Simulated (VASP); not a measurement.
# ZnAg (Cmmm) in VASP: a series of runs, part 2 of 2

VASP 6.6.1.

### Step 3. Relaxation of cell and atoms, PBEsol

INCAR reads:

```
ALGO = Fast ; EDIFF = 1E-6
EDIFFG = -0.005 ; ENCUT = 600
GGA = PS ; IBRION = 2
ISIF = 3 ; ISMEAR = 0
LASPH = T ; LCHARG = F
LREAL = F ; LWAVE = F
NELM = 60 ; NSW = 100
PREC = Accurate ; SIGMA = 0.1
```

KPOINTS reads:

```
k-points
0
Gamma
  16 16 10
```

POSCAR reads:

```
ZnAg
1.0
    1.5508322200     -2.2996816600      0.0000000000
    1.5508322200      2.2996816600      0.0000000000
    0.0000000000      0.0000000000      4.4291616400
Zn Ag
1 1
Direct
    0.5000000000      0.5000000000      0.5000000000
    0.0000000000      0.0000000000      0.0000000000
```

Potentials or basis: VASP PAW PBE potentials, release 64 (Zn, Ag).

On the command line:

```bash
$ cat potpaw_PBE.64/Zn/POTCAR potpaw_PBE.64/Ag/POTCAR > POTCAR
$ mpirun -np 1 vasp_std > vasp.out
```

OUTCAR:

```text
EDIFF = 1E-6
   EDIFFG = -0.005
   ENCUT = 600
   GGA = PS
   IBRION = 2
   ISIF = 3
   ISMEAR = 0
   LASPH = T
   LREAL = F
   NELM = 60
   NSW = 100
   PREC = Accurate

 ion  position               nearest neighbor table
   1  0.500  0.500  0.500-   2 2.70   2 2.70   2 2.70   2 2.70   2 3.19   2 3.19   2 3.19   2 3.19

   2  0.000  0.000  0.000-   1 2.70   1 2.70   1 2.70   1 2.70   1 3.19   1 3.19   1 3.19   1 3.19

  LATTYP: Found a base centered orthorhombic cell.
 ALAT       =     3.1016644400
 B/A-ratio  =     1.4828694106
 C/A-ratio  =     1.4279951058

  Lattice vectors:

 A1 = (   1.5508322200,  -2.2996816600,   0.0000000000)
 A2 = (   1.5508322200,   2.2996816600,   0.0000000000)
 A3 = (   0.0000000000,   0.0000000000,   4.4291616400)

Analysis of symmetry for initial positions (statically):
=====================================================================
 Subroutine PRICEL returns:
 Original cell was already a primitive cell.

 Routine SETGRP: Setting up the symmetry group for a
 base centered orthorhombic supercell.

 Subroutine GETGRP returns: Found  8 space group operations
 (whereof  8 operations were pure point group operations)
 out of a pool of  8 trial point group operations.

The static configuration has the point symmetry D_2h.

Analysis of symmetry for dynamics (positions and initial velocities):
=====================================================================
 Subroutine PRICEL returns:
[... 346 lines left out ...]
  ext. energy  EPLUGINS =         0.00000000
  ---------------------------------------------------
  free energy    TOTEN  =        -5.01030941 eV

  energy without entropy =       -5.00813413  energy(sigma->0) =       -5.00922177

 E-fermi :   6.5557     XC(G=0): -12.4400

 val. band max:        6.5479453111   @ k =  -0.3750   0.1250   0.2000
 cond. band min:       6.5824424458   @ k =  -0.4375   0.3125   0.2000
 fundamental gap:      0.0344971347
 Fermi energy:         6.5556901920

 k-point     1 :       0.0000    0.0000    0.0000
  band No.  band energies     occupation
      1      -3.1999      2.00000
      2      -1.4923      2.00000
      3      -1.4502      2.00000
      4      -0.8430      2.00000
      5      -0.8318      2.00000
      6      -0.6206      2.00000
      7       0.6648      2.00000
      8       1.0874      2.00000
      9       2.1953      2.00000
     10       2.1987      2.00000
     11       2.4011      2.00000
     12       8.8554      0.00000
     13      13.8250      0.00000
     14      13.8423      0.00000
[... 401 lines left out ...]
      2      -1.4529      2.00000
      3      -1.4130      2.00000
      4      -0.8607      2.00000
      5      -0.8127      2.00000
      6      -0.6323      2.00000
      7       0.7071      2.00000
      8       1.0962      2.00000
      9       2.0717      2.00000
     10       2.1809      2.00000
     11       2.3281      2.00000
     12       9.1457      0.00000
     13      13.2306      0.00000
     14      13.2469      0.00000
     15      14.3497      0.00000

 [... further k-points ...]

------------------------ aborting loop because EDIFF is reached ----------------------------------------

  FORCE on cell =-STRESS in cart. coord.  units (eV):
  Direction    XX          YY          ZZ          XY          YZ          ZX
  --------------------------------------------------------------------------------------
  -------------------------------------------------------------------------------------
  Total       -0.0064697      0.0003891      0.0050252      0.0000000      0.0000000      0.0000000
  in kB       -0.3415148      0.0205400      0.2652655      0.0000000      0.0000000      0.0000000
  external PRESSURE =      -0.0185698 kB  Pullay stress =       0.0000000 kB
[... 17 lines left out ...]
  FREE ENERGIE OF THE ION-ELECTRON SYSTEM (eV)
  ---------------------------------------------------
  free  energy   TOTEN  =        -5.0103094141 eV

  energy  without entropy=       -5.0081341265  energy(sigma->0) =       -5.00922177

 reached required accuracy - stopping structural energy minimisation
```

OSZICAR:

```text
N       E                     dE             d eps       ncg     rms          rms(c)
DAV:   1     0.129745458037E+03    0.12975E+03   -0.12832E+04 13363   0.219E+03
DAV:   2    -0.172127679444E+01   -0.13147E+03   -0.12709E+03 13616   0.358E+02
DAV:   3    -0.546341800806E+01   -0.37421E+01   -0.37306E+01 15597   0.722E+01
DAV:   4    -0.548444114143E+01   -0.21023E-01   -0.21022E-01 14974   0.472E+00
[... 592 lines left out ...]
DAV:   1    -0.501037335320E+01   -0.65991E-04   -0.10675E-03 14372   0.519E-01    0.542E-02
RMM:   2    -0.501031562704E+01    0.57726E-04   -0.17382E-04 13140   0.168E-01    0.207E-02
RMM:   3    -0.501031111818E+01    0.45089E-05   -0.69515E-06 12660   0.299E-02    0.119E-02
RMM:   4    -0.501030950896E+01    0.16092E-05   -0.28212E-06  8795   0.191E-02    0.374E-03
RMM:   5    -0.501030941412E+01    0.94838E-07   -0.80682E-07  7082   0.132E-02
  75 F= -.50103094E+01 E0= -.50092218E+01  d E =-.430182E-05
```

CONTCAR:

```text
ZnAg
   1.00000000000000
     2.0780904894934369   -2.0863108479848100    0.0000000000000000
     2.0780904894934351    2.0863108479848100    0.0000000000000000
     0.0000000000000000    0.0000000000000000    3.5003512583667407
  Zn              Ag
     1     1
Direct
     0.5000000000000000    0.5000000000000000    0.5000000000000000
     0.0000000000000000    0.0000000000000000    0.0000000000000000

  0.00000000E+00  0.00000000E+00  0.00000000E+00
  0.00000000E+00  0.00000000E+00  0.00000000E+00
```

Wall time 38 min (1 thread of Intel Xeon 6975P-C (Granite Rapids), shared host); peak memory 0.51 GiB.

Results:

- Free energy: -5.0103 eV
- Relaxed volume: 15.18 Å³/atom
- Relaxed cell: a = 2.945 Å, b = 2.945 Å, c = 3.500 Å, α = 90.00°, β = 90.00°, γ = 90.23°
- Space group after relaxing (to 0.1 Å): P4/mmm (No. 123)
- Energy gained by relaxing: 37.4 meV/atom
- Ionic steps: 75
- Pressure after relaxing: 0.0 GPa
- Band gap on the k mesh: zero (an odd number of electrons rules out a gap without spin polarisation)

The path:
```csv
step,energy change (eV),largest force (eV/Å),pressure (GPa),volume (Å³)
1,0.0000,0.0000,-2.57,31.59
3,-0.0066,0.0000,-0.03,30.81
5,-0.0070,0.0000,0.21,30.79
7,-0.0092,0.0000,0.07,30.77
9,-0.0105,0.0000,-0.11,30.82
11,-0.0112,0.0000,-0.13,30.83
13,-0.0132,0.0000,1.23,30.39
15,0.0309,0.0000,11.68,28.13
17,-0.0113,0.0000,5.54,29.37
19,-0.0115,0.0000,5.52,29.34
21,-0.0120,0.0000,5.88,29.25
23,-0.0123,0.0000,6.48,29.13
25,-0.0174,0.0000,6.14,29.17
27,-0.0334,0.0000,5.23,29.29
29,-0.0451,0.0000,3.94,29.53
31,-0.0517,0.0000,-2.22,31.11
33,-0.0568,0.0000,-0.02,30.49
35,-0.0580,0.0000,0.07,30.49
37,-0.0629,0.0000,0.00,30.47
39,-0.0673,0.0000,0.64,30.23
41,-0.0726,0.0000,-0.18,30.46
43,-0.0745,0.0000,-0.06,30.36
45,-0.0745,0.0000,0.29,30.28
47,-0.0746,0.0000,-0.12,30.38
49,-0.0746,0.0000,-0.04,30.36
51,-0.0746,0.0000,0.08,30.33
53,-0.0746,0.0000,0.06,30.33
55,-0.0747,0.0000,0.12,30.34
57,-0.0748,0.0000,0.03,30.36
59,-0.0748,0.0000,-0.02,30.36
61,-0.0748,0.0000,0.05,30.35
63,-0.0748,0.0000,-0.07,30.37
65,-0.0748,0.0000,-0.06,30.37
67,-0.0748,0.0000,-0.10,30.37
69,-0.0748,0.0000,-0.10,30.37
71,-0.0748,0.0000,-0.12,30.37
73,-0.0748,0.0000,-0.06,30.37
75,-0.0748,0.0000,0.00,30.35
```

Final structure:
```yaml
crystal:
  lattice:
    - [2.07809, -2.08631, 0.00000]
    - [2.07809, 2.08631, 0.00000]
    - [0.00000, 0.00000, 3.50035]
  atoms:
    - { symbol: Zn, position: [0.50000, 0.50000, 0.50000] }
    - { symbol: Ag, position: [0.00000, 0.00000, 0.00000] }
```

Levels at points of the mesh, in eV from the Fermi level:
| k point | band 8 | band 9 | band 10 | band 11 | band 12 | band 13 | band 14 | band 15 |
| --- | --- | --- | --- | --- | --- | --- | --- | --- |
| (0.00, 0.00, 0.00) | -5.47 | -4.36 | -4.36 | -4.15 | 2.30 | 7.27 | 7.29 | 7.66 |
| (0.50, 0.00, 0.00) | -5.75 | -5.01 | -4.71 | -4.51 | -1.97 | 8.79 | 8.87 | 8.97 |
| (0.50, 0.50, 0.00) | -4.70 | -4.70 | -3.60 | -1.02 | -0.97 | 2.57 | 3.69 | 8.96 |
| (0.00, 0.00, 0.50) | -6.19 | -4.91 | -4.90 | -4.23 | -3.78 | 11.41 | 11.41 | 13.35 |
| (0.50, 0.00, 0.50) | -4.58 | -4.38 | -4.08 | -2.16 | -1.81 | 1.13 | 2.00 | 12.59 |
| (0.50, 0.50, 0.50) | -6.27 | -4.20 | -3.59 | 2.08 | 4.09 | 4.30 | 4.35 | 4.61 |

Caveat: a cell axis changed by over 15 % at a fixed basis, so the end point is rough; the PAW data sets were made with another functional, which shifts forces and pressure a little.

The gap in the log of VASP goes by the Fermi energy; the results here count the filled bands.